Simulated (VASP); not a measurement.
# Nb3Ir (Pm-3n) in VASP: further runs

Runs on Nb3Ir. Level: r2SCAN. Tasks: single point.

All numbers are computed with VASP 6.6.1; they aren't measurements. Logs are shortened: lines on timing, memory, paths and dates and some standing lists are left out, and cuts for length are marked.

## 1. The cell of the first run

The structure is cubic, space group Pm-3n (No. 223). Conventional cell: a = 5.148 Å, b = 5.148 Å, c = 5.148 Å, α = 90.00°, β = 90.00°, γ = 90.00°. Within 3.4 Å of Nb (site symmetry -4m2) lie 10 Nb at 2.57 to 3.15 Å and 4 Ir at 2.88 Å. Within 3.8 Å of Ir (site symmetry m-3) lie 12 Nb at 2.88 Å.

## 2. Single point, r2SCAN

Input file POSCAR:

```
Nb3Ir
1.0
    5.1484633501      0.0000000000      0.0000000000
    0.0000000000      5.1484633501      0.0000000000
    0.0000000000      0.0000000000      5.1484633501
Nb Ir
6 2
Direct
    0.2500000000      0.0000000000      0.5000000000
    0.5000000000      0.7500000000      0.0000000000
    0.7500000000      0.0000000000      0.5000000000
    0.5000000000      0.2500000000      0.0000000000
    0.0000000000      0.5000000000      0.7500000000
    0.0000000000      0.5000000000      0.2500000000
    0.0000000000      0.0000000000      0.0000000000
    0.5000000000      0.5000000000      0.5000000000
```

Input file INCAR.step1:

```
ALGO = Normal
EDIFF = 1E-4
ENCUT = 520
GGA = PE
ISMEAR = -1
LASPH = True
LCHARG = False
LREAL = False
LWAVE = True
NBANDS = 58
NELM = 80
PREC = Accurate
SIGMA = 0.1
```

Input file INCAR.step2:

```
ALGO = Normal
EDIFF = 1E-6
ENCUT = 520
ISIF = 2
ISMEAR = -1
ISTART = 1
LASPH = True
LCHARG = True
LELF = True
LMIXTAU = True
LREAL = False
LVHAR = True
LWAVE = False
METAGGA = R2SCAN
NBANDS = 58
NELM = 80
PREC = Accurate
SIGMA = 0.1
```

Input file KPOINTS:

```
k-points
0
Gamma
  6 6 6
```

Potentials or basis: VASP PAW PBE potentials, release 64 (Nb_sv, Ir).

Command:

```bash
$ cat potpaw_PBE.64/Nb_sv/POTCAR potpaw_PBE.64/Ir/POTCAR > POTCAR
$ cp INCAR.step1 INCAR
$ mpirun -np 1 vasp_std > vasp.out
$ cp INCAR.step2 INCAR
$ mpirun -np 1 vasp_std > vasp.out
```

OUTCAR:

```text
EDIFF = 1E-6
   ENCUT = 520
   ISIF = 2
   ISMEAR = -1
   ISTART = 1
   LASPH = True
   LREAL = False
   METAGGA = R2SCAN
   NELM = 80
   PREC = Accurate

 ion  position               nearest neighbor table
   1  0.250  0.000  0.500-   3 2.57   3 2.57   8 2.88   7 2.88   8 2.88   7 2.88
   2  0.500  0.750  0.000-   4 2.57   4 2.57   8 2.88   8 2.88   7 2.88   7 2.88
   3  0.750  0.000  0.500-   1 2.57   1 2.57   8 2.88   7 2.88   8 2.88   7 2.88
   4  0.500  0.250  0.000-   2 2.57   2 2.57   8 2.88   8 2.88   7 2.88   7 2.88
   5  0.000  0.500  0.750-   6 2.57   6 2.57   8 2.88   7 2.88   7 2.88   8 2.88
   6  0.000  0.500  0.250-   5 2.57   5 2.57   8 2.88   7 2.88   7 2.88   8 2.88
   7  0.000  0.000  0.000-   1 2.88   2 2.88   3 2.88   4 2.88   5 2.88   6 2.88   1 2.88   3 2.88
                             5 2.88   6 2.88   2 2.88   4 2.88
   8  0.500  0.500  0.500-   1 2.88   2 2.88   3 2.88   4 2.88   5 2.88   6 2.88   2 2.88   4 2.88
                             1 2.88   3 2.88   5 2.88   6 2.88

  LATTYP: Found a simple cubic cell.
 ALAT       =     5.1484633501

  Lattice vectors:

 A1 = (   5.1484633501,   0.0000000000,   0.0000000000)
 A2 = (   0.0000000000,   5.1484633501,   0.0000000000)
 A3 = (   0.0000000000,   0.0000000000,   5.1484633501)

Analysis of symmetry for initial positions (statically):
=====================================================================
 Subroutine PRICEL returns:
 Original cell was already a primitive cell.

 Routine SETGRP: Setting up the symmetry group for a
 simple cubic supercell.

 Subroutine GETGRP returns: Found 48 space group operations
 (whereof 24 operations were pure point group operations)
 out of a pool of 48 trial point group operations.

The static configuration has the point symmetry T_h .
 The point group associated with its full space group is O_h .

Analysis of symmetry for dynamics (positions and initial velocities):
=====================================================================
 Subroutine PRICEL returns:
 Original cell was already a primitive cell.

 Routine SETGRP: Setting up the symmetry group for a
 simple cubic supercell.

 Subroutine GETGRP returns: Found 48 space group operations
 (whereof 24 operations were pure point group operations)
 out of a pool of 48 trial point group operations.

The dynamic configuration has the point symmetry T_h .
 The point group associated with its full space group is O_h .

 Subroutine INISYM returns: Found 48 space group operations
 (whereof 24 operations are pure point group operations),
 and found     1 'primitive' translations

----------------------------------------------------------------------------------------

                                     Primitive cell

  volume of cell :     136.4686

  direct lattice vectors                    reciprocal lattice vectors
     5.148463350  0.000000000  0.000000000     0.194232712  0.000000000  0.000000000
     0.000000000  5.148463350  0.000000000     0.000000000  0.194232712  0.000000000
     0.000000000  0.000000000  5.148463350     0.000000000  0.000000000  0.194232712

  length of vectors
     5.148463350  5.148463350  5.148463350     0.194232712  0.194232712  0.194232712

  position of ions in fractional coordinates (direct lattice)
     0.250000000  0.000000000  0.500000000
     0.500000000  0.750000000  0.000000000
     0.750000000  0.000000000  0.500000000
     0.500000000  0.250000000  0.000000000
     0.000000000  0.500000000  0.750000000
     0.000000000  0.500000000  0.250000000
     0.000000000  0.000000000  0.000000000
     0.500000000  0.500000000  0.500000000

  ion indices of the primitive-cell ions
   primitive index   ion index
                 1           1
                 2           2
                 3           3
                 4           4
                 5           5
                 6           6
                 7           7
                 8           8

----------------------------------------------------------------------------------------

 KPOINTS: k-points

Automatic generation of k-mesh.
 Grid dimensions read from file:
 generate k-points for:    6    6    6

 Generating k-lattice:

  Cartesian coordinates                     Fractional coordinates (reciprocal lattice)
     0.032372119  0.000000000  0.000000000     0.166666667  0.000000000  0.000000000
     0.000000000  0.032372119  0.000000000     0.000000000  0.166666667  0.000000000
     0.000000000  0.000000000  0.032372119     0.000000000  0.000000000  0.166666667

  Length of vectors
     0.032372119  0.032372119  0.032372119

  Shift w.r.t. Gamma in fractional coordinates (k-lattice)
     0.000000000  0.000000000  0.000000000

 Subroutine IBZKPT returns following result:
 ===========================================

 Found     20 irreducible k-points:

 Following reciprocal coordinates:
            Coordinates               Weight
  0.000000  0.000000  0.000000      1.000000
  0.166667  0.000000  0.000000      6.000000
  0.333333  0.000000  0.000000      6.000000
  0.500000  0.000000  0.000000      3.000000
  0.166667  0.166667  0.000000     12.000000
  0.333333  0.166667  0.000000     24.000000
[... 12 lines left out ...]
  0.500000  0.500000  0.333333      6.000000
  0.500000  0.500000  0.500000      1.000000
   k-points           NKPTS =     20   k-points in BZ     NKDIM =     20   number of bands    NBANDS=     58
   number of dos      NEDOS =    301   number of ions     NIONS =      8
   total plane-waves  NPLWV =  64000
   dimension x,y,z NGX =    40 NGY =   40 NGZ =   40
   dimension x,y,z NGXF=    80 NGYF=   80 NGZF=   80
   ions per type =               6   2
   NGX,Y,Z   is equivalent  to a cutoff of  12.92, 12.92, 12.92 a.u.
   NGXF,Y,Z  is equivalent  to a cutoff of  25.83, 25.83, 25.83 a.u.
 SYSTEM =  unknown system
   PREC   = accura    normal or accurate (medium, high low for compatibility)
   ISTART =      1    job   : 0-new  1-cont  2-samecut
   ICHARG =      0    charge: 1-file 2-atom 10-const
   ISPIN  =      1    spin polarized calculation?
   LNONCOLLINEAR =      F non collinear calculations
   LSORBIT =      F    spin-orbit coupling
   LASPH  =      T    aspherical Exc in radial PAW
   ENCUT  =  520.0 eV  38.22 Ry    6.18 a.u.   9.57  9.57  9.57*2*pi/ulx,y,z
   NELM   =     80;   NELMIN=  2; NELMDL=  0     # of ELM steps
   EDIFF  = 0.1E-05   stopping-criterion for ELM
   LREAL  =      F    real-space projection
   EDIFFG = 0.1E-04   stopping-criterion for IOM
   NSW    =      0    number of steps for IOM
   IBRION =     -1    ionic relax: 0-MD 1-quasi-New 2-CG
   NFREE  =      0    steps in history (QN), initial steepest desc. (CG)
   ISIF   =      2    stress and relaxation
   ISYM   =      2    0-nonsym 1-usesym 2-fastsym
   POTIM  = 0.5000    time-step for ionic-motion
   TEBEG  =    0.0;   TEEND  =   0.0 temperature during run
   PSTRESS=    0.0 pullay stress
   NELECT =      96.0000    total number of electrons
   NUPDOWN=      -1.0000    fix difference up-down
   EMIN   =  10.00;   EMAX   =-10.00  energy-range for DOS
   EFERMI =   0.00;   METHOD = LEGACY
   ISMEAR =    -1;   SIGMA  =   0.10  broadening in eV -4-tet -1-fermi 0-gaus
   EFERMI_NEDOS =   21; number of points for ismear=-14 and -15
   IALGO  =     38    algorithm
   IMIX   =      4    mixing-type and parameters
     AMIX     =   0.40;   BMIX     =  1.00
     AMIX_MAG =   1.60;   BMIX_MAG =  1.00
  volume/ion in A,a.u.               =      17.06       115.12
  Fermi-wavevector in a.u.,A,eV,Ry     =   1.455976  2.751396 28.842538  2.119867
  Thomas-Fermi vector in A             =   2.572948
   LORBIT       =      0    0 simple, 1 ext, 2 COOP (PROOUT), +10 PAW based schemes
   METAGGA = R2SCAN    functional components
   LHFCALC =     F    Hartree Fock is set to
   AEXX    =    0.0000 exact exchange contribution
   IVDW    =     0    specifies the selected vdW correction
   LEPSILON=     F    determine dielectric tensor
   LRPA    =     F    only Hartree local field effects (RPA)
 non-spin polarized calculation
  energy-cutoff  :      520.00
  volume of cell :      136.47
 maximum number of plane-waves:      3743
 NGX is ok and might be reduce to    40
   NGX = 19   NGY = 19   NGZ = 19

 number of electron      95.9999986 magnetization

 Free energy of the ion-electron system (eV)
  ---------------------------------------------------
  ext. energy  EPLUGINS =         0.00000000
  ---------------------------------------------------
  free energy    TOTEN  =      -257.90336602 eV

  energy without entropy =     -257.75592861  energy(sigma->0) =     -257.82964732

 E-fermi :  11.1953     XC(G=0): -13.9745

 val. band max:       11.1889436683   @ k =   0.5000   0.1667   0.1667
 cond. band min:      11.2120483472   @ k =   0.3333   0.0000   0.0000
 fundamental gap:      0.0231046789
 Fermi energy:        11.1953155100

 k-point     1 :       0.0000    0.0000    0.0000
  band No.  band energies     occupation
      1     -45.6184      2.00000
      2     -45.5093      2.00000
      3     -45.5093      2.00000
      4     -45.2016      2.00000
      5     -45.2016      2.00000
      6     -45.2016      2.00000
[... 50 lines left out ...]
     57      13.6800      0.00000
     58      14.8900      0.00000

 k-point     2 :       0.1667    0.0000    0.0000
  band No.  band energies     occupation
      1     -45.6067      2.00000
      2     -45.5147      2.00000
      3     -45.4938      2.00000
      4     -45.2248      2.00000
      5     -45.2016      2.00000
      6     -45.2016      2.00000
[... 50 lines left out ...]
     57      14.0977      0.00000
     58      14.6190      0.00000

 k-point     3 :       0.3333    0.0000    0.0000
  band No.  band energies     occupation
      1     -45.5805      2.00000
      2     -45.5300      2.00000
      3     -45.4452      2.00000
      4     -45.2873      2.00000
      5     -45.2017      2.00000
      6     -45.2017      2.00000
[... 972 lines left out ...]
      3     -45.3768      2.00000
      4     -45.3768      2.00000
      5     -45.3582      2.00000
      6     -45.2901      2.00000
[... 50 lines left out ...]
     57      13.7596      0.00000
     58      13.8048      0.00000

 k-point    20 :       0.5000    0.5000    0.5000
  band No.  band energies     occupation
      1     -45.3767      2.00000
      2     -45.3767      2.00000
      3     -45.3767      2.00000
      4     -45.3767      2.00000
      5     -45.3767      2.00000
      6     -45.3767      2.00000
[... 50 lines left out ...]
     57      13.6225      0.00000
     58      13.6225      0.00000

------------------------ aborting loop because EDIFF is reached ----------------------------------------

  FORCE on cell =-STRESS in cart. coord.  units (eV):
  Direction    XX          YY          ZZ          XY          YZ          ZX
  --------------------------------------------------------------------------------------
  -------------------------------------------------------------------------------------
  Total       -0.1294790     -0.1294790     -0.1294790      0.0000000      0.0000000     -0.0000000
  in kB       -1.5201171     -1.5201171     -1.5201171      0.0000000      0.0000000     -0.0000000
  external PRESSURE =      -1.5201171 kB  Pullay stress =       0.0000000 kB

 VOLUME and BASIS-vectors are now :
 -----------------------------------------------------------------------------
  energy-cutoff  :      520.00
  volume of cell :      136.47
      direct lattice vectors                 reciprocal lattice vectors
     5.148463350  0.000000000  0.000000000     0.194232712  0.000000000  0.000000000
     0.000000000  5.148463350  0.000000000     0.000000000  0.194232712  0.000000000
     0.000000000  0.000000000  5.148463350     0.000000000  0.000000000  0.194232712

 POSITION                                       TOTAL-FORCE (eV/Angst)
 -----------------------------------------------------------------------------------
      1.28712      0.00000      2.57423        -0.000000     -0.000000      0.000000
      2.57423      3.86135      0.00000         0.000000     -0.000000      0.000000
      3.86135      0.00000      2.57423         0.000000      0.000000     -0.000000
      2.57423      1.28712      0.00000         0.000000      0.000000     -0.000000
      0.00000      2.57423      3.86135        -0.000000      0.000000      0.000000
      0.00000      2.57423      1.28712        -0.000000     -0.000000     -0.000000
      0.00000      0.00000      0.00000        -0.000000     -0.000000      0.000000
      2.57423      2.57423      2.57423        -0.000000     -0.000000      0.000000
 -----------------------------------------------------------------------------------
    total drift:                                0.000000     -0.000000      0.000000

  FREE ENERGIE OF THE ION-ELECTRON SYSTEM (eV)
  ---------------------------------------------------
  free  energy   TOTEN  =      -257.9033660240 eV

  energy  without entropy=     -257.7559286140  energy(sigma->0) =     -257.82964732
```

Run time: 4.7 min. Hardware: 1 thread of Intel Xeon 6975P-C (Granite Rapids), shared host; peak memory 0.33 GiB.

Results:

```yaml
Free_energy: -257.9034 eV
Pressure: -0.2 GPa
Band_gap_on_the_k_mesh: zero (bands 48 and 49 overlap by 1.56 eV)
```

Caveat: the PAW data sets were made with another functional, which shifts forces and pressure a little; spin-orbit coupling is left out, which moves the levels of the heavy elements.

(Part 1 of 2 ends here.)
